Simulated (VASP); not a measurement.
# Li3Zn (Fm-3m) in VASP: single point with r2SCAN+D3(BJ)

Aim: the single point of Li3Zn with r2SCAN+D3(BJ).

All numbers are computed with VASP 6.6.1; they aren't measurements. Logs are shortened: lines on timing, memory, paths and dates and some standing lists are left out, and cuts for length are marked.

## Step 1: The cell of the first run

Symmetry: Fm-3m, No. 225, cubic system. The conventional cell has a = 6.344 Å, b = 6.344 Å, c = 6.344 Å, α = 90.00°, β = 90.00°, γ = 90.00°. Within 3.6 Å of Li (site symmetry -43m) lie 10 Li at 2.75 to 3.17 Å and 4 Zn at 2.75 Å. Li (site symmetry m-3m) has 8 Li at 2.75 Å and 6 Zn at 3.17 Å within 3.6 Å. Zn (site symmetry m-3m) has 14 Li at 2.75 to 3.17 Å within 3.6 Å.

## Step 2: Single point, r2SCAN+D3(BJ)

POSCAR reads:

```
Li3Zn
1.0
    0.0000000000      3.1718611500      3.1718611500
    3.1718611500      0.0000000000      3.1718611500
    3.1718611500      3.1718611500      0.0000000000
Li Zn
3 1
Direct
    0.2500000000      0.2500000000      0.2500000000
    0.7500000000      0.7500000000      0.7500000000
    0.5000000000      0.5000000000      0.5000000000
    0.0000000000      0.0000000000      0.0000000000
```

INCAR.step1 reads:

```
SYSTEM = Li3Zn
ALGO = Normal
EDIFF = 1E-5
ENCUT = 830
GGA = PE
GGA_COMPAT = .FALSE.
ISMEAR = 1
LASPH = .TRUE.
LCHARG = .FALSE.
LREAL = .FALSE.
LWAVE = .TRUE.
NBANDS = 18
NELM = 120
PREC = Accurate
SIGMA = 0.05
```

INCAR.step2 reads:

```
SYSTEM = Li3Zn
ALGO = Normal
EDIFF = 1E-6
ENCUT = 830
GGA_COMPAT = .FALSE.
ISIF = 2
ISMEAR = 1
ISTART = 1
IVDW = 12
LASPH = .TRUE.
LCHARG = .TRUE.
LELF = .TRUE.
LMIXTAU = .TRUE.
LREAL = .FALSE.
LVHAR = .TRUE.
LWAVE = .FALSE.
METAGGA = R2SCAN
NBANDS = 18
NELM = 120
PREC = Accurate
SIGMA = 0.05
VDW_A1 = 0.49484001
VDW_A2 = 5.73083694
VDW_S6 = 1.0
VDW_S8 = 0.78981345
```

KPOINTS reads:

```
k-points
0
G
  6 6 6
  0 0 0
```

Potentials or basis: VASP PAW PBE potentials, release 64 (Li_sv, Zn).

On the command line:

```sh
$ cat potpaw_PBE.64/Li_sv/POTCAR potpaw_PBE.64/Zn/POTCAR > POTCAR
$ cp INCAR.step1 INCAR
$ mpirun -np 1 vasp_std > vasp.out
$ cp INCAR.step2 INCAR
$ mpirun -np 1 vasp_std > vasp.out
```

OUTCAR:

```text
SYSTEM = Li3Zn
   EDIFF = 1E-6
   ENCUT = 830
   ISIF = 2
   ISMEAR = 1
   ISTART = 1
   IVDW = 12
   LASPH = .TRUE.
   LREAL = .FALSE.
   METAGGA = R2SCAN
   NELM = 120
   PREC = Accurate
 IVDW          = 12

 ion  position               nearest neighbor table
   1  0.250  0.250  0.250-   4 2.75   4 2.75   4 2.75   4 2.75
   2  0.750  0.750  0.750-   4 2.75   4 2.75   4 2.75   4 2.75
   3  0.500  0.500  0.500-
   4  0.000  0.000  0.000-   2 2.75   2 2.75   2 2.75   1 2.75   2 2.75   1 2.75   1 2.75   1 2.75

  LATTYP: Found a face centered cubic cell.
 ALAT       =     6.3437223000

  Lattice vectors:

 A1 = (   0.0000000000,   3.1718611500,   3.1718611500)
 A2 = (   3.1718611500,   0.0000000000,   3.1718611500)
 A3 = (   3.1718611500,   3.1718611500,   0.0000000000)

Analysis of symmetry for initial positions (statically):
=====================================================================
 Subroutine PRICEL returns:
 Original cell was already a primitive cell.

 Routine SETGRP: Setting up the symmetry group for a
 face centered cubic supercell.

 Subroutine GETGRP returns: Found 48 space group operations
 (whereof 48 operations were pure point group operations)
 out of a pool of 48 trial point group operations.

The static configuration has the point symmetry O_h .

Analysis of symmetry for dynamics (positions and initial velocities):
=====================================================================
 Subroutine PRICEL returns:
 Original cell was already a primitive cell.

 Routine SETGRP: Setting up the symmetry group for a
 face centered cubic supercell.

 Subroutine GETGRP returns: Found 48 space group operations
 (whereof 48 operations were pure point group operations)
 out of a pool of 48 trial point group operations.

The dynamic configuration has the point symmetry O_h .

 Subroutine INISYM returns: Found 48 space group operations
 (whereof 48 operations are pure point group operations),
 and found     1 'primitive' translations

----------------------------------------------------------------------------------------

                                     Primitive cell

  volume of cell :      63.8223

  direct lattice vectors                    reciprocal lattice vectors
     0.000000000  3.171861150  3.171861150    -0.157636156  0.157636156  0.157636156
     3.171861150  0.000000000  3.171861150     0.157636156 -0.157636156  0.157636156
     3.171861150  3.171861150  0.000000000     0.157636156  0.157636156 -0.157636156

  length of vectors
     4.485689056  4.485689056  4.485689056     0.273033832  0.273033832  0.273033832

  position of ions in fractional coordinates (direct lattice)
     0.250000000  0.250000000  0.250000000
     0.750000000  0.750000000  0.750000000
     0.500000000  0.500000000  0.500000000
     0.000000000  0.000000000  0.000000000

  ion indices of the primitive-cell ions
   primitive index   ion index
                 1           1
                 2           2
                 3           3
                 4           4

----------------------------------------------------------------------------------------

 KPOINTS: k-points

Automatic generation of k-mesh.
 Grid dimensions read from file:
 generate k-points for:    6    6    6

 Generating k-lattice:

  Cartesian coordinates                     Fractional coordinates (reciprocal lattice)
    -0.026272693  0.026272693  0.026272693     0.166666667  0.000000000  0.000000000
     0.026272693 -0.026272693  0.026272693     0.000000000  0.166666667  0.000000000
     0.026272693  0.026272693 -0.026272693     0.000000000  0.000000000  0.166666667

  Length of vectors
     0.045505639  0.045505639  0.045505639

  Shift w.r.t. Gamma in fractional coordinates (k-lattice)
     0.000000000  0.000000000  0.000000000

 Subroutine IBZKPT returns following result:
 ===========================================

 Found     16 irreducible k-points:

 Following reciprocal coordinates:
            Coordinates               Weight
  0.000000  0.000000  0.000000      1.000000
  0.166667  0.000000  0.000000      8.000000
  0.333333  0.000000  0.000000      8.000000
  0.500000  0.000000  0.000000      4.000000
  0.166667  0.166667  0.000000      6.000000
  0.333333  0.166667  0.000000     24.000000
[... 8 lines left out ...]
 -0.333333  0.333333  0.166667     24.000000
 -0.333333  0.500000  0.166667     12.000000
   k-points           NKPTS =     16   k-points in BZ     NKDIM =     16   number of bands    NBANDS=     18
   number of dos      NEDOS =    301   number of ions     NIONS =      4
   total plane-waves  NPLWV =  74088
   dimension x,y,z NGX =    42 NGY =   42 NGZ =   42
   dimension x,y,z NGXF=    84 NGYF=   84 NGZF=   84
   ions per type =               3   1
   NGX,Y,Z   is equivalent  to a cutoff of  15.57, 15.57, 15.57 a.u.
   NGXF,Y,Z  is equivalent  to a cutoff of  31.13, 31.13, 31.13 a.u.
 SYSTEM =  Li3Zn
   PREC   = accura    normal or accurate (medium, high low for compatibility)
   ISTART =      1    job   : 0-new  1-cont  2-samecut
   ICHARG =      0    charge: 1-file 2-atom 10-const
   ISPIN  =      1    spin polarized calculation?
   LNONCOLLINEAR =      F non collinear calculations
   LSORBIT =      F    spin-orbit coupling
   LASPH  =      T    aspherical Exc in radial PAW
   ENCUT  =  830.0 eV  61.00 Ry    7.81 a.u.  10.54 10.54 10.54*2*pi/ulx,y,z
   NELM   =    120;   NELMIN=  2; NELMDL=  0     # of ELM steps
   EDIFF  = 0.1E-05   stopping-criterion for ELM
   LREAL  =      F    real-space projection
   EDIFFG = 0.1E-04   stopping-criterion for IOM
   NSW    =      0    number of steps for IOM
   IBRION =     -1    ionic relax: 0-MD 1-quasi-New 2-CG
   NFREE  =      0    steps in history (QN), initial steepest desc. (CG)
   ISIF   =      2    stress and relaxation
   ISYM   =      2    0-nonsym 1-usesym 2-fastsym
   POTIM  = 0.5000    time-step for ionic-motion
   TEBEG  =    0.0;   TEEND  =   0.0 temperature during run
   PSTRESS=    0.0 pullay stress
   NELECT =      21.0000    total number of electrons
   NUPDOWN=      -1.0000    fix difference up-down
   EMIN   =  10.00;   EMAX   =-10.00  energy-range for DOS
   EFERMI =   0.00;   METHOD = LEGACY
   ISMEAR =     1;   SIGMA  =   0.05  broadening in eV -4-tet -1-fermi 0-gaus
   EFERMI_NEDOS =   21; number of points for ismear=-14 and -15
   IALGO  =     38    algorithm
   IMIX   =      4    mixing-type and parameters
     AMIX     =   0.40;   BMIX     =  1.00
     AMIX_MAG =   1.60;   BMIX_MAG =  1.00
  volume/ion in A,a.u.               =      15.96       107.67
  Fermi-wavevector in a.u.,A,eV,Ry     =   1.130205  2.135777 17.379573  1.277363
  Thomas-Fermi vector in A             =   2.266900
   LORBIT       =      0    0 simple, 1 ext, 2 COOP (PROOUT), +10 PAW based schemes
   METAGGA = R2SCAN    functional components
   LHFCALC =     F    Hartree Fock is set to
   AEXX    =    0.0000 exact exchange contribution
   IVDW    =    12    specifies the selected vdW correction
   LEPSILON=     F    determine dielectric tensor
   LRPA    =     F    only Hartree local field effects (RPA)
 non-spin polarized calculation
 Methfessel and Paxton  Order N= 1 SIGMA  =   0.05
  energy-cutoff  :      830.00
  volume of cell :       63.82
 maximum number of plane-waves:      3490
   NGX = 21   NGY = 21   NGZ = 21

 number of electron      21.0000002 magnetization

 Free energy of the ion-electron system (eV)
  ---------------------------------------------------
  ext. energy  EPLUGINS =         0.00000000
  ---------------------------------------------------
  free energy    TOTEN  =       -16.41490625 eV

  energy without entropy =      -16.41328224  energy(sigma->0) =      -16.41436491

 E-fermi :   1.4615     XC(G=0):  -9.2177

 val. band max:        1.4466691482   @ k =  -0.3333   0.3333   0.1667
 cond. band min:       1.4850222120   @ k =   0.5000   0.3333   0.0000
 fundamental gap:      0.0383530638
 Fermi energy:         1.4615454112

 k-point     1 :       0.0000    0.0000    0.0000
  band No.  band energies     occupation
      1     -46.3666      2.00000
      2     -46.0462      2.00000
      3     -46.0348      2.00000
      4      -5.8163      2.00000
      5      -5.8163      2.00000
      6      -5.8163      2.00000
[... 10 lines left out ...]
     17       8.2800      0.00000
     18       8.2880      0.00000

 k-point     2 :       0.1667    0.0000    0.0000
  band No.  band energies     occupation
      1     -46.3661      2.00000
      2     -46.0457      2.00000
      3     -46.0357      2.00000
      4      -5.8123      2.00000
      5      -5.8087      2.00000
      6      -5.8087      2.00000
[... 10 lines left out ...]
     17       7.3503      0.00000
     18       8.5686      0.00000

 k-point     3 :       0.3333    0.0000    0.0000
  band No.  band energies     occupation
      1     -46.3651      2.00000
      2     -46.0441      2.00000
      3     -46.0381      2.00000
      4      -5.8075      2.00000
      5      -5.8031      2.00000
      6      -5.8031      2.00000
[... 10 lines left out ...]
     17       9.4588      0.00000
     18       9.4588      0.00000

 k-point     4 :       0.5000    0.0000    0.0000
  band No.  band energies     occupation
      1     -46.3646      2.00000
      2     -46.0417      2.00000
      3     -46.0410      2.00000
      4      -5.8061      2.00000
      5      -5.8051      2.00000
      6      -5.8051      2.00000
[... 10 lines left out ...]
     17      12.1903      0.00000
     18      12.1903      0.00000

 k-point     5 :       0.1667    0.1667    0.0000
  band No.  band energies     occupation
      1     -46.3660      2.00000
      2     -46.0456      2.00000
      3     -46.0359      2.00000
      4      -5.8162      2.00000
      5      -5.8011      2.00000
      6      -5.8011      2.00000
[... 10 lines left out ...]
     17       8.9107      0.00000
     18       8.9107      0.00000

 k-point     6 :       0.3333    0.1667    0.0000
  band No.  band energies     occupation
      1     -46.3651      2.00000
      2     -46.0446      2.00000
      3     -46.0376      2.00000
      4      -5.8107      2.00000
      5      -5.7927      2.00000
      6      -5.7899      2.00000
[... 10 lines left out ...]
     17       9.8299      0.00000
     18      10.6660      0.00000

 k-point     7 :       0.5000    0.1667    0.0000
  band No.  band energies     occupation
      1     -46.3644      2.00000
      2     -46.0425      2.00000
      3     -46.0403      2.00000
      4      -5.8083      2.00000
      5      -5.7925      2.00000
      6      -5.7903      2.00000
[... 10 lines left out ...]
     17      10.3530      0.00000
     18      11.9991      0.00000

 k-point     8 :      -0.3333    0.1667    0.0000
  band No.  band energies     occupation
      1     -46.3646      2.00000
      2     -46.0431      2.00000
      3     -46.0396      2.00000
      4      -5.8055      2.00000
      5      -5.7946      2.00000
      6      -5.7903      2.00000
[... 10 lines left out ...]
     17      10.1065      0.00000
     18      11.2441      0.00000
[... 61 lines left out ...]
     17      12.2355      0.00000
     18      12.5908      0.00000

 k-point    12 :      -0.3333    0.3333    0.0000
  band No.  band energies     occupation
      1     -46.3641      2.00000
      2     -46.0416      2.00000
      3     -46.0414      2.00000
      4      -5.8116      2.00000
      5      -5.7730      2.00000
      6      -5.7714      2.00000
[... 10 lines left out ...]
     17      10.4125      0.00000
     18      11.7134      0.00000

 k-point    13 :       0.5000    0.5000    0.0000
  band No.  band energies     occupation
      1     -46.3639      2.00000
      2     -46.0439      2.00000
      3     -46.0393      2.00000
      4      -5.8206      2.00000
      5      -5.8159      2.00000
      6      -5.7491      2.00000
[... 10 lines left out ...]
     17      12.5704      0.00000
     18      12.5704      0.00000

 k-point    14 :       0.5000    0.3333    0.1667
  band No.  band energies     occupation
      1     -46.3644      2.00000
      2     -46.0435      2.00000
      3     -46.0393      2.00000
      4      -5.8013      2.00000
      5      -5.7967      2.00000
      6      -5.7798      2.00000
[... 10 lines left out ...]
     17      10.5500      0.00000
     18      11.9989      0.00000

 k-point    15 :      -0.3333    0.3333    0.1667
  band No.  band energies     occupation
      1     -46.3641      2.00000
      2     -46.0416      2.00000
      3     -46.0414      2.00000
      4      -5.8010      2.00000
      5      -5.7911      2.00000
      6      -5.7712      2.00000
[... 10 lines left out ...]
     17      10.8710      0.00000
     18      11.6075      0.00000

 k-point    16 :      -0.3333    0.5000    0.1667
  band No.  band energies     occupation
      1     -46.3639      2.00000
      2     -46.0428      2.00000
      3     -46.0404      2.00000
      4      -5.8035      2.00000
      5      -5.8008      2.00000
      6      -5.7675      2.00000
[... 10 lines left out ...]
     17      12.4167      0.00000
     18      12.9497      0.00000

------------------------ aborting loop because EDIFF is reached ----------------------------------------

 Edisp (eV)   -0.46983

 E8    (eV) :    -0.1532

  FORCE on cell =-STRESS in cart. coord.  units (eV):
  Direction    XX          YY          ZZ          XY          YZ          ZX
  --------------------------------------------------------------------------------------
  -------------------------------------------------------------------------------------
  Total      -0.34876    -0.34876    -0.34876     0.00000    -0.00000    -0.00000
  in kB      -8.75525    -8.75525    -8.75525     0.00000    -0.00000    -0.00000
  external pressure =       -8.76 kB  Pullay stress =        0.00 kB

 VOLUME and BASIS-vectors are now :
 -----------------------------------------------------------------------------
  energy-cutoff  :      830.00
  volume of cell :       63.82
      direct lattice vectors                 reciprocal lattice vectors
     0.000000000  3.171861150  3.171861150    -0.157636156  0.157636156  0.157636156
     3.171861150  0.000000000  3.171861150     0.157636156 -0.157636156  0.157636156
     3.171861150  3.171861150  0.000000000     0.157636156  0.157636156 -0.157636156

 POSITION                                       TOTAL-FORCE (eV/Angst)
 -----------------------------------------------------------------------------------
      1.58593      1.58593      1.58593         0.000000      0.000000      0.000000
      4.75779      4.75779      4.75779        -0.000000     -0.000000     -0.000000
      3.17186      3.17186      3.17186         0.000000      0.000000      0.000000
      0.00000      0.00000      0.00000         0.000000      0.000000      0.000000
 -----------------------------------------------------------------------------------
    total drift:                               -0.000000      0.000000      0.000000

  FREE ENERGIE OF THE ION-ELECTRON SYSTEM (eV)
  ---------------------------------------------------
  free  energy   TOTEN  =       -16.8847368117 eV

  energy  without entropy=      -16.8831127999  energy(sigma->0) =      -16.88419547
```

Run time: 2.2 min. Hardware: 1 thread of Intel Xeon 8481C, shared host; peak memory 0.3 GiB.

Results:

```yaml
Free_energy: -16.8847 eV
Pressure: -0.9 GPa
Band_gap_on_the_k_mesh: zero (an odd number of electrons rules out a gap without spin polarisation)
Dispersion_energy_per_atom: -0.117 eV
```

Caveat: the PAW data sets were made with another functional, which shifts forces and pressure a little.

The gap in the log of VASP goes by the Fermi energy; the results here count the filled bands.